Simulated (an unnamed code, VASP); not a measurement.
# Si5Ge3O16 (amorphous 62SiO2-38GeO2 (mol %)): VASP beside the unnamed code

Aim: how closely do two programs agree when they are given the same cell, functional and k mesh? Of the first pair: The structure shown is the start of the unnamed-code relaxation below; VASP solves that cell, so the two are compared at the walk's first step.

Program: the unnamed code. Level of theory: plane waves, with VASP 6.6.1 beside it; PBE. Results are calculated unless marked as measured.

## 1. The starting structure

The cell holds 96 atoms: 20 Si, 12 Ge and 64 O. Cell: a = 11.391 Å, b = 11.391 Å, c = 11.391 Å, α = 90.0°, β = 90.0°, γ = 90.0°. As first built, before any earlier steps moved the atoms or strained the cell (in the runner's words): 96 atoms (20 Si, 12 Ge, 64 O) placed at random at 2.76 g/cm^3, melted at 5000 K for 10 ps at fixed volume with the Morse and Coulomb pair potential with partial charges (Pedone, Malavasi, Menziani, Cormack and Segre, J. Phys. Chem. B 110, 11780 (2006)). Quenched from 5000 K to 300 K at 50 K/ps and fixed volume, held 5 ps, then minimised at fixed cell.

## 2. The unnamed code: relaxation, PBE

The unnamed code runs on its default PAW (the set named soft_2) files.

The two programs are compared at the cell with which this relaxation starts, whose forces are those of its first step.

input.yaml

```yaml
crystal:
  lattice:
    - [11.3914, 0.0, 0.0]
    - [0.0, 11.3914, 0.0]
    - [0.0, 0.0, 11.3914]
  atoms:
    - { symbol: Si, position: [0.97996, 0.20058, 0.8052] }
    - { symbol: Si, position: [0.27256, 0.42574, 0.96469] }
    - { symbol: Si, position: [0.63728, 0.71375, 0.47551] }
    - { symbol: Si, position: [0.85184, 0.52861, 0.483] }
    - { symbol: Si, position: [0.11377, 0.52034, 0.55379] }
    - { symbol: Si, position: [0.08557, 0.03657, 0.41392] }
    - { symbol: Si, position: [0.0707, 0.06815, 0.03182] }
    - { symbol: Si, position: [0.54086, 0.08185, 0.68828] }
    - { symbol: Si, position: [0.75647, 0.09131, 0.86718] }
    - { symbol: Si, position: [0.05592, 0.83944, 0.86643] }
    - { symbol: Si, position: [0.88619, 0.06626, 0.24657] }
    - { symbol: Si, position: [0.32886, 0.1619, 0.03299] }
    - { symbol: Si, position: [0.37465, 0.9646, 0.85478] }
    - { symbol: Si, position: [0.21818, 0.63128, 0.77945] }
    - { symbol: Si, position: [0.52447, 0.17558, 0.22802] }
    - { symbol: Si, position: [0.44621, 0.84447, 0.08372] }
    - { symbol: Si, position: [0.50978, 0.61769, 0.23906] }
    - { symbol: Si, position: [0.69127, 0.28933, 0.04777] }
    - { symbol: Si, position: [0.55034, 0.9777, 0.43312] }
    - { symbol: Si, position: [0.85329, 0.34367, 0.26282] }
    - { symbol: Ge, position: [0.44228, 0.38812, 0.39389] }
    - { symbol: Ge, position: [0.53922, 0.51795, 0.99601] }
    - { symbol: Ge, position: [0.05942, 0.49176, 0.14205] }
    - { symbol: Ge, position: [0.73182, 0.89379, 0.07623] }
    - { symbol: Ge, position: [0.82236, 0.43461, 0.76067] }
    - { symbol: Ge, position: [0.1506, 0.02495, 0.68111] }
    - { symbol: Ge, position: [0.49413, 0.63061, 0.73267] }
    - { symbol: Ge, position: [0.20481, 0.25323, 0.52487] }
    - { symbol: Ge, position: [0.30669, 0.89932, 0.31317] }
    - { symbol: Ge, position: [0.86758, 0.65232, 0.97028] }
[... 60 atom lines left out ...]
    - { symbol: O, position: [0.81934, 0.54302, 0.87094] }
    - { symbol: O, position: [0.1599, 0.73671, 0.85333] }
    - { symbol: O, position: [0.46445, 0.9775, 0.74788] }
    - { symbol: O, position: [0.05035, 0.91756, 0.75343] }
    - { symbol: O, position: [0.98002, 0.39092, 0.22117] }
    - { symbol: O, position: [0.11216, 0.17668, 0.43038] }
kpoints:
  mp_grid: { grid: [1, 1, 1] }
hamiltonian:
  xc: pbe
scf:
  occupations: { method: fermi_dirac, width: 0.025 }
output:
  forces: true
relax:
  f_tol: 0.04
  max_steps: 250
  cell: {}
```

The run is started by

```
$ dft run input.yaml --threads 4 --pin off --max-ram 8192MiB --backend cpu --events-out ev --progress --plain --runs-dir out
```

Numbers of over 12 decimals in the logs are rounded to 6 here.

What it wrote:

```text
Engine: dft, aarch64-unknown-linux-gnu
Pseudopotentials: kind: paw
Pseudopotential: Si, paw, valence charge 4, recommended cutoff 420 eV (normal), Si.paw
Pseudopotential: Ge, paw, valence charge 14, recommended cutoff 420 eV (normal), Ge.paw
Pseudopotential: O, paw, valence charge 6, recommended cutoff 420 eV (normal), O.paw
Functional definition: PBE
  parameter kappa = 0.804
  parameter beta = 0.066725
  exchange = pbe_x(kappa = kappa, mu = beta*pi^2/3)
  correlation = pbe_c(beta = beta)
Crystal: 96 atoms, lattice volume = 1478.194 Å³
Basis set: ecut = 420 eV, 28887 PW (Γ), exchange–correlation on 160×160×160 points (8 copies of the dense FFT grid, shifted against one another)
Bands: 412, of which v1, the nominal top of the filled ones, is band 316 counted from 1 (315 counted from 0)
Symmetry: 1 space group operations
Space group: P1 (ITA 1), of the structure as read, at distance tolerance 1.1e-4 Å
k-points: 1
Non-local potential: Si, projectors of the file, l = 0: 2, l = 1: 2, l = 2: 2
Non-local potential: Ge, projectors of the file, l = 0: 2, l = 1: 2, l = 2: 3, l = 3: 1
Non-local potential: O, projectors of the file, l = 0: 2, l = 1: 2, l = 2: 1
PAW form: soft (Blöchl's): semilocal exchange-correlation on the pseudo side does not see the compensation charge
PAW one-centre angular grid: Si, 110 points (default); XC on 64 Gauss nodes
PAW one-centre angular grid: Ge, 590 points (default); XC on 64 Gauss nodes
PAW one-centre angular grid: O, 110 points (default); XC on 64 Gauss nodes
Initial density: superposition of atomic densities (neutral atoms: chi_scale 0, normalization atom), corrected by the library's trained network
Initial wavefunctions: pseudopotential atomic-orbital guess
Functional: x = pbe(κ = 0.804, μ = 0.219515), c = pbe(β = 0.066725)
SCF iter   1: F=—  HF=-100622.172911 eV  |F-HF|=—  |Δ(HF+E_count)|=         —  Δρ=2.90e-3  dr2=3.05e-1  ethr=1.77e-3  ⟨swp⟩=5.0  Hψ=1596  notcnv=0  defer=86
preconditioner: auto → Resta (q_TF=auto, 2.368 Å⁻¹)  ε∞=2.7  [insulator: Δε(μ)=2.202 eV  Ē_g=18.706 eV  σ=0.025 eV  W_gap=1.00  n_scr=340 (ndim 8)  ℏωp=24.3 eV  f_vac=0.260  D(μ)=0.00/eV (n_scr^D=0)  ε∞_Penn≈2.7  vacuum switching on, ρ_ref=2.5e-2 e/Å³]
SCF iter   2: F=—  HF=-100622.126042 eV  |F-HF|=—  |Δ(HF+E_count)|=   4.69e-2  Δρ=1.67e-3  dr2=4.92e-2  ethr=4.83e-5  ⟨swp⟩=2.0  Hψ=608  notcnv=0  defer=92
SCF iter   3: F=—  HF=-100622.115959 eV  |F-HF|=—  |Δ(HF+E_count)|=   1.01e-2  Δρ=7.50e-4  dr2=8.83e-3  ethr=7.78e-6  ⟨swp⟩=2.0  Hψ=580  notcnv=0  defer=92
SCF iter   4: F=—  HF=-100622.114988 eV  |F-HF|=—  |Δ(HF+E_count)|=   9.71e-4  Δρ=2.87e-4  dr2=9.01e-4  ethr=1.40e-6  ⟨swp⟩=2.0  Hψ=580  notcnv=0  defer=92
SCF iter   5: F=—  HF=-100622.115287 eV  |F-HF|=—  |Δ(HF+E_count)|=   2.98e-4  Δρ=1.52e-4  dr2=2.57e-4  ethr=1.43e-7  ⟨swp⟩=2.0  Hψ=633  notcnv=0  defer=92
SCF iter   6: F=—  HF=-100622.115272 eV  |F-HF|=—  |Δ(HF+E_count)|=   1.46e-5  Δρ=3.06e-5  dr2=9.85e-6  ethr=4.06e-8  ⟨swp⟩=2.0  Hψ=576  notcnv=0  defer=92
SCF iter   7: F=—  HF=-100622.115721 eV  |F-HF|=—  |Δ(HF+E_count)|=   4.49e-4  Δρ=1.48e-5  dr2=2.21e-6  ethr=1.56e-9  ⟨swp⟩=2.0  Hψ=727  notcnv=0  defer=92
SCF iter   8: F=—  HF=-100622.115722 eV  |F-HF|=—  |Δ(HF+E_count)|=   7.77e-7  Δρ=5.94e-6  dr2=3.93e-7  ethr=3.49e-10  ⟨swp⟩=3.0  Hψ=703  notcnv=0  defer=92
SCF iter   9: F=-100622.115722 eV  HF=-100622.115722 eV  |F-HF|=6.13e-9  |Δ(HF+E_count)|=   1.13e-7  Δρ=1.53e-6  dr2=2.62e-8  ethr=1.58e-11  ⟨swp⟩=5.0  Hψ=1367  notcnv=0
SCF 1 converged in 9 iterations: F = -100622.115722 eV  dr2 = 2.62e-8
  greatest PAW one-centre occupation: 0.999 electrons in one spin orbital (limit 2), on the Ge atom at site 25 (counted from 0), in its partial waves of l = 2
relax step   1: F+E_penalty+E_count = -100622.11572211 eV  Δ(F+E_penalty+E_count) = +0.000e0 eV  max|allowed force component| = 2.058e0 eV/Å  Δτ_max = 0.0000 Å  P = +2.465 GPa  Ω = 1478.194 Å³  (9 SCF iters, dr2 threshold 1.00e-7 eV, accepted)
Crystal: 96 atoms, lattice volume = 1481.680 Å³
Basis set: ecut = 420 eV, 28965 PW (Γ), exchange–correlation on 160×160×160 points (8 copies of the dense FFT grid, shifted against one another)
Initial density: handed on by an earlier stage of this run
Initial wavefunctions: those handed on with the density
iter 1 solved again at ethr=1.85e-4 eV; its pass at ethr=3.10e-3 eV (dr2=1.17e0 eV) is discarded
SCF iter   1: F=—  HF=-100625.550584 eV  |F-HF|=—  |Δ(HF+E_count)|=         —  Δρ=1.43e-2  dr2=1.17e0  ethr=1.85e-4  ⟨swp⟩=7.0  Hψ=1954  notcnv=0
preconditioner: auto → Resta (q_TF=auto, 2.367 Å⁻¹)  ε∞=2.7  [insulator: Δε(μ)=2.109 eV  Ē_g=18.692 eV  σ=0.025 eV  W_gap=1.00  n_scr=334 (ndim 8)  ℏωp=24.3 eV  f_vac=0.262  D(μ)=0.00/eV (n_scr^D=0)  ε∞_Penn≈2.7]
SCF iter   2: F=—  HF=-100625.327712 eV  |F-HF|=—  |Δ(HF+E_count)|=   2.23e-1  Δρ=6.90e-3  dr2=2.69e-1  ethr=1.85e-4  ⟨swp⟩=4.0  Hψ=855  notcnv=0
[...]
atom  93  O     -0.00976229    -0.00705853     0.00668930
  atom  94  O      0.00173659    -0.00137554    -0.00212750
  atom  95  O     -0.00302258    -0.00342764     0.00437679
  atom  96  O     -0.00035593    -0.00135896    -0.00289652
  max |Σ_I F_I| component: 9.36e-6 eV/Å
--- Stress (GPa, compression-positive) ---
        0.016912       0.010591      -0.015699
        0.010593      -0.027018       0.004403
       -0.015698       0.004403      -0.028464
  P = ⅓ Tr σ = -0.0129 GPa (-0.129 kbar)
--- Relaxed structure (19 steps of the walk, 17 accepted, 2 SCFs on fresh bases) ---
  F+E_penalty+E_count = -100629.53875172 eV   max|allowed force component| = 2.849e-2 eV/Å   (the final SCF, on the basis selected at the relaxed cell)
  cell:  # Å, volume = 1401.3112 Å³
    - [11.718439, 0.167767, -0.375356]
    - [0.167767, 10.966938, 0.147834]
    - [-0.375356, 0.147834, 10.920392]
  atoms:
    - { symbol: Si, position: [0.962016, 0.186609, 0.794640] }
    - { symbol: Si, position: [0.274134, 0.426205, 0.969744] }
    - { symbol: Si, position: [0.626157, 0.698698, 0.482738] }
    - { symbol: Si, position: [0.858047, 0.531915, 0.477201] }
    - { symbol: Si, position: [0.105089, 0.532171, 0.533363] }
    - { symbol: Si, position: [0.102728, 0.026073, 0.409940] }
    - { symbol: Si, position: [0.084275, 0.057127, 0.026074] }
    - { symbol: Si, position: [0.538488, 0.092056, 0.691952] }
    - { symbol: Si, position: [0.749177, 0.090644, 0.880077] }
    - { symbol: Si, position: [0.059868, 0.837721, 0.860446] }
    - { symbol: Si, position: [0.907745, 0.059322, 0.238327] }
    - { symbol: Si, position: [0.328918, 0.162127, 0.039419] }
    - { symbol: Si, position: [0.378935, 0.976546, 0.860644] }
    - { symbol: Si, position: [0.217602, 0.632575, 0.771854] }
    - { symbol: Si, position: [0.525567, 0.186630, 0.244476] }
    - { symbol: Si, position: [0.459939, 0.840762, 0.092127] }
    - { symbol: Si, position: [0.494109, 0.601633, 0.237345] }
    - { symbol: Si, position: [0.699037, 0.292343, 0.062051] }
    - { symbol: Si, position: [0.552314, 0.975160, 0.444393] }
    - { symbol: Si, position: [0.874066, 0.345898, 0.261575] }
    - { symbol: Ge, position: [0.412837, 0.381731, 0.403926] }
    - { symbol: Ge, position: [0.536661, 0.510718, 0.992309] }
    - { symbol: Ge, position: [0.065716, 0.496842, 0.134633] }
    - { symbol: Ge, position: [0.739344, 0.877969, 0.078882] }
    - { symbol: Ge, position: [0.815279, 0.436069, 0.749673] }
    - { symbol: Ge, position: [0.144928, 0.036347, 0.683732] }
    - { symbol: Ge, position: [0.486707, 0.626477, 0.741521] }
    - { symbol: Ge, position: [0.185234, 0.255905, 0.522659] }
    - { symbol: Ge, position: [0.323307, 0.909413, 0.318061] }
    - { symbol: Ge, position: [0.871763, 0.654793, 0.945673] }
    - { symbol: Ge, position: [0.246244, 0.620357, 0.315591] }
    - { symbol: Ge, position: [0.541193, 0.367902, 0.663700] }
    - { symbol: O, position: [0.987233, 0.581329, 0.453933] }
    - { symbol: O, position: [0.299932, 0.282765, 0.950784] }
    - { symbol: O, position: [0.522309, 0.301754, 0.337257] }
    - { symbol: O, position: [0.392390, 0.488110, 0.019532] }
    - { symbol: O, position: [0.625876, 0.845156, 0.449249] }
    - { symbol: O, position: [0.754868, 0.637480, 0.475190] }
    - { symbol: O, position: [0.690557, 0.364843, 0.686526] }
    - { symbol: O, position: [0.388701, 0.931603, 0.178654] }
    - { symbol: O, position: [0.077287, 0.913738, 0.988599] }
    - { symbol: O, position: [0.190277, 0.982337, 0.305626] }
    - { symbol: O, position: [0.226762, 0.499942, 0.845093] }
    - { symbol: O, position: [0.552457, 0.641573, 0.366224] }
    - { symbol: O, position: [0.742258, 0.951995, 0.935628] }
    - { symbol: O, position: [0.248212, 0.157178, 0.636989] }
    - { symbol: O, position: [0.621061, 0.380149, 0.962798] }
    - { symbol: O, position: [0.034256, 0.161902, 0.676173] }
    - { symbol: O, position: [0.145305, 0.959521, 0.539011] }
    - { symbol: O, position: [0.414384, 0.953052, 0.442819] }
    - { symbol: O, position: [0.342608, 0.679085, 0.726220] }
    - { symbol: O, position: [0.308767, 0.753722, 0.358996] }
    - { symbol: O, position: [0.428850, 0.705580, 0.148163] }
    - { symbol: O, position: [0.971413, 0.545842, 0.013554] }
    - { symbol: O, position: [0.803026, 0.969945, 0.193493] }
    - { symbol: O, position: [0.128936, 0.615558, 0.652456] }
[...]
- { symbol: O, position: [0.246921, 0.983383, 0.810718] }
    - { symbol: O, position: [0.938444, 0.764440, 0.860360] }
    - { symbol: O, position: [0.786401, 0.560923, 0.845523] }
    - { symbol: O, position: [0.164377, 0.733481, 0.859675] }
    - { symbol: O, position: [0.459158, 0.985920, 0.743879] }
    - { symbol: O, position: [0.044190, 0.926710, 0.741540] }
    - { symbol: O, position: [1.002829, 0.393940, 0.234621] }
    - { symbol: O, position: [0.098521, 0.175700, 0.415568] }
```

The job ended after 5.5 min (4 threads of Arm Neoverse V2, shared host; peak memory 2 GiB).

## 3. VASP: single point, PBE, start cell, pair 1

The same cell, functional, mesh and smearing now go to VASP, with its own data sets.

Lines of VASP's logs that name or quote its potential files are left out.

INCAR

```
SYSTEM = Si5Ge3O16
PREC = Accurate
ENCUT = 520
EDIFF = 1E-06
NELM = 120
ISMEAR = -1
SIGMA = 0.025
LREAL = Auto
ALGO = Normal
GGA = PE
NBANDS = 384
LORBIT = 11
LWAVE = .FALSE.
LCHARG = .FALSE.
ISIF = 2
LASPH = .TRUE.
GGA_COMPAT = .FALSE.
EFERMI = MIDGAP
NCORE = 2
```

POSCAR

```
Si5Ge3O16
1.0
   11.3914000000      0.0000000000      0.0000000000
    0.0000000000     11.3914000000      0.0000000000
    0.0000000000      0.0000000000     11.3914000000
Si Ge O
20 12 64
Direct
    0.9799585652      0.2005811402      0.8052039258
    0.2725564900      0.4257422266      0.9646926629
    0.6372789999      0.7137489685      0.4755078392
    0.8518355953      0.5286093018      0.4829959443
    0.1137700370      0.5203399055      0.5537861896
    0.0855733272      0.0365714486      0.4139175167
    0.0707024598      0.0681479010      0.0318222519
    0.5408641607      0.0818512211      0.6882823885
    0.7564741823      0.0913057219      0.8671805046
    0.0559193778      0.8394402795      0.8664343277
    0.8861860702      0.0662605123      0.2465719753
    0.3288621241      0.1619028390      0.0329897993
    0.3746510525      0.9645960988      0.8547764103
    0.2181821374      0.6312832488      0.7794476535
    0.5244658251      0.1755798234      0.2280228945
    0.4462138104      0.8444703899      0.0837210527
    0.5097793072      0.6176940499      0.2390575346
    0.6912670962      0.2893323033      0.0477728813
    0.5503362186      0.9777024773      0.4331162105
    0.8532928349      0.3436715417      0.2628210755
    0.4422810190      0.3881173517      0.3938936391
    0.5392225714      0.5179521393      0.9960057587
    0.0594220201      0.4917569394      0.1420457538
    0.7318240076      0.8937882964      0.0762329477
    0.8223572168      0.4346085644      0.7606703302
    0.1505960637      0.0249486455      0.6811103113
    0.4941271486      0.6306073002      0.7326667486
    0.2048124023      0.2532261179      0.5248696385
    0.3066875011      0.8993187843      0.3131660727
    0.8675843180      0.6523166599      0.9702758221
[... 60 atom lines left out ...]
    0.8193373949      0.5430236845      0.8709377250
    0.1599013291      0.7367136612      0.8533279492
    0.4644468634      0.9775005706      0.7478799796
    0.0503537757      0.9175606159      0.7534280247
    0.9800200151      0.3909177099      0.2211668452
    0.1121635620      0.1766771424      0.4303773022
```

KPOINTS

```
Automatic mesh
0
Gamma
1 1 1
0 0 0
```

Potentials, in the order of the species: Si, Ge_d and O (PBE family, release 64).

The run is started by

```
$ mpirun -np 8 vasp_gam
```

What it wrote:

```text
[banner, memory and clock lines left out]
running    8 mpi-ranks, on    1 nodes
[...]
LDA part: xc-table for (Slater+PW92), standard interpolation
 POSCAR, INCAR and KPOINTS ok, starting setup
[...]
entering main loop
       N       E                     dE             d eps       ncg     rms          rms(c)
DAV:   1     0.180434118098E+05    0.18043E+05   -0.23037E+05  1064   0.309E+03
DAV:   2     0.302533022431E+04   -0.15018E+05   -0.14187E+05   920   0.965E+02
DAV:   3    -0.420021291264E+03   -0.34454E+04   -0.33032E+04   864   0.331E+02
DAV:   4    -0.781103963872E+03   -0.36108E+03   -0.35542E+03   888   0.127E+02
[...]
DAV:  17    -0.689918859549E+03   -0.91118E-05   -0.17017E-04   984   0.327E-02    0.192E-02
DAV:  18    -0.689918855723E+03    0.38258E-05   -0.18290E-05  1024   0.170E-02    0.788E-03
DAV:  19    -0.689918855122E+03    0.60177E-06   -0.82473E-06   840   0.804E-03
   1 F= -.68991886E+03 E0= -.68991886E+03  d E =-.302273E-14
```

OUTCAR, selected parts (step 3):

```text
  FREE ENERGIE OF THE ION-ELECTRON SYSTEM (eV)
  ---------------------------------------------------
  free  energy   TOTEN  =      -689.9188551217 eV

  energy  without entropy=     -689.9188551217  energy(sigma->0) =     -689.91885512
```

The run ends at a pressure of 2.32 GPa, with forces up to 2.5 eV/Å.

## 4. Comparison

Known differences besides the potentials themselves: the cutoff is 420 eV in the unnamed code and 520 eV in VASP (PREC = Accurate, projectors in real space). Total energies have different zeros and are not compared.

Forces on 10 of the 96 atoms, those with the largest forces and the largest differences (eV/Å; atoms numbered as in POSCAR):

```csv
atom,"unnamed code x, y, z","VASP x, y, z"
Si1,"-0.653, -1.234, 1.452","-0.647, -1.185, 1.444"
Si6,"1.313, 1.508, 1.419","1.277, 1.484, 1.386"
Si11,"1.149, 0.784, -1.802","1.121, 0.784, -1.786"
Si13,"-0.148, 1.492, 1.361","-0.131, 1.448, 1.378"
O35,"0.964, 0.224, -0.613","0.904, 0.303, -0.527"
O42,"-0.180, -0.093, -1.365","-0.073, -0.167, -1.381"
O61,"2.058, -1.284, -0.167","2.069, -1.321, -0.257"
O73,"0.680, 0.091, 0.906","0.718, 0.126, 0.787"
O94,"-0.613, 0.470, -1.935","-0.598, 0.519, -1.992"
O96,"-1.192, 0.510, -1.566","-1.152, 0.576, -1.524"
```

The forces differ by 35 meV/Å r.m.s., which is 4.8 % of the r.m.s. force of 0.714 eV/Å (both taken over all components).

## 5. The unnamed code: relaxation, PBE

This run makes the geometry at which the two programs are then compared. The cell compared in this pair holds 1401.31 Å³, against 1478.19 Å³ for the pair before.

The structure compared here is the end of the unnamed-code relaxation.

This is the run of step 2 again, met here at its other cell.

(Continued in part 2 of 2.)

[Lines on the potential files, build, host, timing and source positions are cut from VASP's logs without a mark.]

[Logs are printed without paths, hosts, clocks, repeated set-up lines and the standing remarks that a program may print on its own settings, such as how far it seeks lower states.]

[Hosts, paths, dates, database ids (printed as entryN), source tags and the programs' standing remarks are cut or masked in the printed files.]

[VASP runs that did not converge can be left out without a line of their own.]
